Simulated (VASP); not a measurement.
# Hf6NO16 (a cell with a defect) in VASP: a series of runs, part 2 of 2

VASP 6.6.1. Earlier steps stand in the parts before.

### Step 3. Single point, PBE, collinear spin

Contents of INCAR:

```
ALGO = Normal
EDIFF = 1E-6
ENCUT = 520
GGA = PE
GGA_COMPAT = False
ISIF = 2
ISMEAR = -1
ISPIN = 2
LASPH = True
LCHARG = False
LMAXMIX = 4
LORBIT = 11
LREAL = False
LWAVE = False
MAGMOM = 0 0 0 0 0 0 0 0.01 0.1 0 0.01 0.02 0.16 0 0.02 0 0.02 0.09 0.01 0.01 0.57 0 0.01
NBANDS = 102
NELECT = 163.0
NELM = 200
NUPDOWN = 1.0
PREC = Accurate
SIGMA = 0.01
```

Contents of KPOINTS:

```
k-points
0
Gamma
  1 1 1
```

Contents of POSCAR:

```
Hf6NO16
1.0
    0.0000000000      5.0697034780      5.1017273329
    5.2943205230      0.0000000000      5.1017273329
    5.2943205230      5.0697034780      0.0000000000
Hf N O
6 1 16
Direct
    0.2513468614     -0.0029610356      0.0263800958
    0.7791912374      0.9703604212      0.4969022710
    0.2335407450      0.0468084945      0.4772364864
    0.6877561401      0.5450854445     -0.0002698704
    0.2256311806      0.4872929629      0.4616526768
    0.7356110330      1.0209354205      0.9918985140
    0.1859065498      0.4964410710      0.8837394095
    0.0560230740      0.3702874224      0.0227805479
    0.5447244298      0.8866540881      0.4977966160
    0.3528951670      0.4317258096      0.7315735059
    0.9261640201      0.9674826293      0.1607106769
    0.1242770113      0.3784596401      0.3475718359
    0.5793981996      0.9082864411      0.8334851259
    0.3489829527      0.6607225792      0.1246041358
    0.8996394454      0.0532823712      0.6694289408
    0.1437484976      0.8679039515      0.3942383482
    0.6588166472      0.3406300002      0.9282065297
    0.4006720735      0.0867319819      0.1360554523
    0.9206447061      0.6093185233      0.6778747113
    0.2040689162      0.1589091323      0.7195145165
    0.7130719828      0.6949227894      0.1619500005
    0.1484747126      0.6694467626      0.8985671511
    0.5942923473      0.3077880584      0.3663152558
```

Potentials or basis: VASP PAW PBE potentials, release 64 (Hf_pv, N, O).

The run is started by

```bash
$ cat potpaw_PBE.64/Hf_pv/POTCAR potpaw_PBE.64/N/POTCAR potpaw_PBE.64/O/POTCAR > POTCAR
$ mpirun -np 1 vasp_gam > vasp.out
```

Wall time 4.4 min (1 thread of Intel Xeon (Emerald Rapids), shared host); peak memory 0.53 GiB.

Results (log left out):

```yaml
Free_energy: -200.1244 eV
Largest_force: 0.682 eV/Å
Net_moment: 1.00 μB per cell
Site_moments: Hf +0.00, -0.00, -0.01 (each value once); N +0.00; O +0.01, +0.09, -0.00, +0.13, +0.00, +0.02, +0.08, +0.47 (each value once) μB
Valence_electrons_inside_the_program's_atomic_spheres: Hf 8.67, 8.46, 8.65, 8.62, 8.54, 8.68; N 3.85; O 5.11, 5.06, 5.12, 5.10, 5.17, 5.14, 4.97, 5.05 (each value once)
```

Forces on the atoms (eV/Å):
```
Hf   0.256 -0.005  0.009
Hf  -0.118  0.157  0.201
Hf  -0.054 -0.273  0.259
Hf  -0.390 -0.267  0.364
Hf  -0.151 -0.014 -0.263
Hf  -0.156 -0.119  0.653
N   -0.068  0.079 -0.175
O    0.027  0.036 -0.318
O    0.231  0.027  0.117
O   -0.362 -0.029  0.169
O   -0.157 -0.076 -0.027
O    0.093  0.279  0.073
O   -0.062  0.108 -0.162
O    0.058  0.077  0.148
O   -0.029 -0.096 -0.242
O    0.102 -0.064 -0.068
O    0.310  0.471 -0.360
O   -0.260  0.006 -0.211
O    0.154 -0.097  0.045
O   -0.122  0.019 -0.146
O    0.385 -0.084 -0.266
O    0.369 -0.152  0.262
O   -0.055  0.020 -0.060
```

Caveat: the k points lie up to 1.06 Å⁻¹ apart, too coarse for converged energies, forces and pressures; the cell carries a net charge on a neutralising background, which shifts energy and pressure; the cell is charged against a uniform background, so pressure and absolute levels hang on convention; the standard files for N, O and F lose accuracy on very short bonds; spin-orbit coupling is left out, which moves the levels of the heavy elements; the total moment is fixed, so each spin has its own Fermi level and the state may be an excited one.

### Step 4. Single point, PBE

Contents of INCAR:

```
SYSTEM = Hf6NO16
  ALGO = Normal
  EDIFF = 1E-6
  ENCUT = 520
  GGA = PE
  GGA_COMPAT = .FALSE.
  ISIF = 2
  ISMEAR = -1
  LASPH = .TRUE.
  LCHARG = .TRUE.
  LELF = .TRUE.
  LREAL = .FALSE.
  LVHAR = .TRUE.
  LWAVE = .FALSE.
  NBANDS = 98
  NELECT = 164.0
  NELM = 120
  PREC = Accurate
  SIGMA = 0.01
```

Contents of KPOINTS:

```
Automatic mesh
0
Gamma
  1 1 1
  0.25 0.25 0.25
```

Contents of POSCAR:

```
Hf6NO16
1.0
    0.0000000000      5.0697034780      5.1017273329
    5.2943205230      0.0000000000      5.1017273329
    5.2943205230      5.0697034780      0.0000000000
Hf N O
6 1 16
Direct
    0.2206034730      0.0094947397      0.0281577826
    0.7583194554      0.9772536763      0.4941541932
    0.2109694958      0.0655248660      0.4723692572
    0.7067080228      0.5330692435      0.0340493507
    0.2067492458      0.4980622588      0.4751326459
    0.7141198834      0.9858298151      1.0052633686
    0.4016212251      0.5094178140      0.8136361411
   -0.0285205666      0.2716042905      0.1156902884
    0.5317360762      0.8938895143      0.4828208585
    0.4049145683      0.4177627561      0.7063412764
    0.9142795842      0.9420002064      0.1534831187
    0.1235011021      0.3959875593      0.3374467756
    0.5739195706      0.9195338293      0.8327799408
    0.3621547896      0.6682752838      0.1513990677
    0.8874524966      0.0700060310      0.6795462077
    0.1182301166      0.8546701085      0.4231420310
    0.5641017374      0.4106537516      0.8948228924
    0.3813516321      0.0906538541      0.1365395027
    0.8906647269      0.5933849867      0.6972792703
    0.1971413695      0.1644946025      0.7151174449
    0.7647241643      0.6687914291      0.1576225214
    0.2534027370      0.6835125686      0.8361797739
    0.5600915986      0.2963898118      0.3738747758
```

Potentials or basis: VASP PAW PBE potentials, release 64 (Hf_pv, N, O).

The run is started by

```bash
$ cat potpaw_PBE.64/Hf_pv/POTCAR potpaw_PBE.64/N/POTCAR potpaw_PBE.64/O/POTCAR > POTCAR
$ mpirun -np 1 vasp_std > vasp.out
```

OUTCAR:

```text
SYSTEM = Hf6NO16
   EDIFF = 1E-6
   ENCUT = 520
   GGA = PE
   ISIF = 2
   ISMEAR = -1
   LASPH = .TRUE.
   LREAL = .FALSE.
   NELECT = 164.0
   NELM = 120
   PREC = Accurate

 ion  position               nearest neighbor table
   1  0.221  0.009  0.028-  20 2.02   8 2.03  14 2.04  18 2.10  11 2.14  13 2.17  16 2.35   6 3.39
                             2 3.41   3 3.45   5 3.48   4 3.53   5 3.77   4 3.81   6 3.82
   2  0.758  0.977  0.494-  23 2.02   9 2.05  13 2.09  16 2.16  11 2.28  19 2.34  15 2.45   8 2.76
                             1 3.41   5 3.42   3 3.54   4 3.58   6 3.63   4 3.69   6 3.72   3 3.73
   3  0.211  0.066  0.472-  12 1.97   9 2.03  15 2.06  18 2.10  20 2.19  16 2.19  22 2.69   5 3.18
                             1 3.45   2 3.54   6 3.62   2 3.73   6 3.80
   4  0.707  0.533  0.034-  21 1.93   8 2.00  14 2.06  19 2.07  23 2.25  13 2.35  17 2.41   6 3.25
                             5 3.49   1 3.53   2 3.58   2 3.69   1 3.81
   5  0.207  0.498  0.475-  12 1.94  14 2.04  19 2.08  20 2.16  23 2.19  16 2.23  10 2.40   3 3.18
                             2 3.42   1 3.48   4 3.49   1 3.77
   6  0.714  0.986  0.005-  21 1.91  15 1.99  18 1.99  11 2.02  13 2.28  17 2.55   9 2.89   4 3.25
                             1 3.39   3 3.62   2 3.63   2 3.72   3 3.80   1 3.82
   7  0.402  0.509  0.814-  22 1.23  10 1.26  17 1.28
   8  0.971  0.272  0.116-   4 2.00   1 2.03   2 2.76
   9  0.532  0.894  0.483-   3 2.03   2 2.05   6 2.89
  10  0.405  0.418  0.706-   7 1.26   5 2.40
  11  0.914  0.942  0.153-   6 2.02   1 2.14   2 2.28
  12  0.124  0.396  0.337-   5 1.94   3 1.97
  13  0.574  0.920  0.833-   2 2.09   1 2.17   6 2.28   4 2.35
  14  0.362  0.668  0.151-   5 2.04   1 2.04   4 2.06
  15  0.887  0.070  0.680-   6 1.99   3 2.06   2 2.45
  16  0.118  0.855  0.423-   2 2.16   3 2.19   5 2.23   1 2.35
  17  0.564  0.411  0.895-   7 1.28   4 2.41   6 2.55
  18  0.381  0.091  0.137-   6 1.99   1 2.10   3 2.10
  19  0.891  0.593  0.697-   4 2.07   5 2.08   2 2.34
  20  0.197  0.164  0.715-   1 2.02   5 2.16   3 2.19
  21  0.765  0.669  0.158-   6 1.91   4 1.93
  22  0.253  0.684  0.836-   7 1.23   3 2.69
  23  0.560  0.296  0.374-   2 2.02   5 2.19   4 2.25

  LATTYP: Found a face centered orthorhombic cell.
 ALAT       =    10.1394069560
 B/A-ratio  =     1.0063167116
 C/A-ratio  =     1.0443057559

  Lattice vectors:

[... 180 lines left out ...]
   LEPSILON=     F    determine dielectric tensor
   LRPA    =     F    only Hartree local field effects (RPA)
 non-spin polarized calculation
  energy-cutoff  :      520.00
  volume of cell :      273.87
 maximum number of plane-waves:      7389
 NGX is ok and might be reduce to    54
   NGX = 27   NGY = 27   NGZ = 27

 number of electron     163.9999995 magnetization

 Free energy of the ion-electron system (eV)
  ---------------------------------------------------
  ext. energy  EPLUGINS =         0.00000000
  ---------------------------------------------------
  free energy    TOTEN  =      -198.98664575 eV

  energy without entropy =     -198.98664575  energy(sigma->0) =     -198.98664575

 E-fermi :   2.7708     XC(G=0): -10.8840

 val. band max:        2.4915199011   @ k =   0.2500   0.2500   0.2500
 cond. band min:       4.2344115972   @ k =   0.2500   0.2500   0.2500
 fundamental gap:      1.7428916961
 Fermi energy:         2.7707841248

 k-point     1 :       0.2500    0.2500    0.2500
  band No.  band energies     occupation
      1     -27.4368      2.00000
      2     -27.4166      2.00000
      3     -27.3778      2.00000
      4     -27.3527      2.00000
      5     -27.3162      2.00000
      6     -27.2683      2.00000
[... 377 lines left out ...]
     93       8.1966      0.00000
     94       8.3696      0.00000
 [bands above 94 left out]

------------------------ aborting loop because EDIFF is reached ----------------------------------------

  FORCE on cell =-STRESS in cart. coord.  units (eV):
  Direction    XX          YY          ZZ          XY          YZ          ZX
  --------------------------------------------------------------------------------------
  -------------------------------------------------------------------------------------
  Total       35.4629839     22.4428773     36.0987332     -2.5441247      1.4460848      4.5329538
  in kB      207.4654724    131.2952725    211.1847315    -14.8836328      8.4598824     26.5186768
  external PRESSURE =     183.3151588 kB  Pullay stress =       0.0000000 kB

 VOLUME and BASIS-vectors are now :
 -----------------------------------------------------------------------------
  energy-cutoff  :      520.00
  volume of cell :      273.87
      direct lattice vectors                 reciprocal lattice vectors
     0.000000000  5.069703478  5.101727333    -0.094440825  0.098625098  0.098006022
     5.294320523  0.000000000  5.101727333     0.094440825 -0.098625098  0.098006022
     5.294320523  5.069703478  0.000000000     0.094440825  0.098625098 -0.098006022

 POSITION                                       TOTAL-FORCE (eV/Angst)
 -----------------------------------------------------------------------------------
      0.19934      1.26115      1.17390         0.262949      0.055611      0.036096
      7.79010      6.34967      8.85442        -0.018273      0.007013     -0.136351
      2.84778      3.46432      1.41060        -0.005739     -0.065142      0.141514
      3.00251      3.75542      6.32501         0.041435      0.194776     -0.087031
      5.15241      3.45694      3.59576        -0.183095      0.004043     -0.148116
      5.24716      3.64706      8.67268         0.086149      0.229295     -0.024229
[... 15 lines left out ...]
      8.04574      5.52386      4.77989         0.500462     -0.307148      0.030954
      3.54860      4.73493      4.36953         0.051475     -0.022380      0.160880
 -----------------------------------------------------------------------------------
    total drift:                               -0.000045      0.000692      0.000054

  FREE ENERGIE OF THE ION-ELECTRON SYSTEM (eV)
  ---------------------------------------------------
  free  energy   TOTEN  =      -198.9866457498 eV

  energy  without entropy=     -198.9866457498  energy(sigma->0) =     -198.98664575
```

OSZICAR:

```text
N       E                     dE             d eps       ncg     rms          rms(c)
DAV:   1     0.119807275833E+04    0.11981E+04   -0.94183E+04   784   0.166E+03
DAV:   2    -0.152831979215E+03   -0.13509E+04   -0.13111E+04   976   0.433E+02
DAV:   3    -0.238998280504E+03   -0.86166E+02   -0.85638E+02   896   0.102E+02
DAV:   4    -0.240721508033E+03   -0.17232E+01   -0.17175E+01   944   0.151E+01
DAV:   5    -0.240762025654E+03   -0.40518E-01   -0.40464E-01   912   0.219E+00    0.144E+02
DAV:   6    -0.199578578052E+03    0.41183E+02   -0.22929E+02   846   0.480E+01    0.117E+02
DAV:   7    -0.199137618330E+03    0.44096E+00   -0.13792E+01   928   0.144E+01    0.652E+01
DAV:   8    -0.199031655021E+03    0.10596E+00   -0.11712E+00   928   0.475E+00    0.127E+01
DAV:   9    -0.198988007565E+03    0.43647E-01   -0.35978E-01   912   0.220E+00    0.389E+00
DAV:  10    -0.198985299583E+03    0.27080E-02   -0.38828E-02   904   0.779E-01    0.985E-01
DAV:  11    -0.198985954884E+03   -0.65530E-03   -0.72636E-03   992   0.375E-01    0.196E-01
DAV:  12    -0.198986388566E+03   -0.43368E-03   -0.90621E-04   936   0.129E-01    0.169E-01
DAV:  13    -0.198986586834E+03   -0.19827E-03   -0.31859E-04   904   0.677E-02    0.752E-02
DAV:  14    -0.198986638283E+03   -0.51449E-04   -0.72354E-05   976   0.374E-02    0.159E-02
DAV:  15    -0.198986644115E+03   -0.58328E-05   -0.10143E-05   840   0.123E-02    0.153E-02
DAV:  16    -0.198986645574E+03   -0.14581E-05   -0.24904E-06   656   0.651E-03    0.646E-03
DAV:  17    -0.198986645750E+03   -0.17615E-06   -0.44690E-07   512   0.278E-03
   1 F= -.19898665E+03 E0= -.19898665E+03  d E =-.108368E-12
```

Wall time 6.3 min (1 thread of Intel Xeon (Emerald Rapids), shared host); peak memory 0.45 GiB.

Results:

| Property | Result |
| --- | --- |
| Free energy | -198.9866 eV |
| Largest force | 0.588 eV/Å |

Forces in eV/Å, atoms in the order of the input:
```
Hf   0.263  0.056  0.036
Hf  -0.018  0.007 -0.136
Hf  -0.006 -0.065  0.142
Hf   0.041  0.195 -0.087
Hf  -0.183  0.004 -0.148
Hf   0.086  0.229 -0.024
N   -0.168  0.182  0.065
O   -0.046 -0.105 -0.054
O    0.073 -0.037  0.158
O   -0.317 -0.247 -0.178
O   -0.114 -0.028  0.096
O    0.008  0.304 -0.071
O   -0.011  0.065  0.008
O    0.045 -0.065 -0.058
O   -0.024 -0.096 -0.003
O   -0.010  0.060  0.034
O    0.022  0.260  0.092
O   -0.137 -0.087 -0.108
O    0.063 -0.106  0.112
O   -0.057 -0.026 -0.041
O   -0.062 -0.169 -0.025
O    0.500 -0.307  0.031
O    0.051 -0.022  0.161
```

Caveat: the cell carries a net charge on a neutralising background, which shifts energy and pressure; the cell is charged against a uniform background, so pressure and absolute levels hang on convention; the standard files for N, O and F lose accuracy on very short bonds; spin-orbit coupling is left out, which moves the levels of the heavy elements.
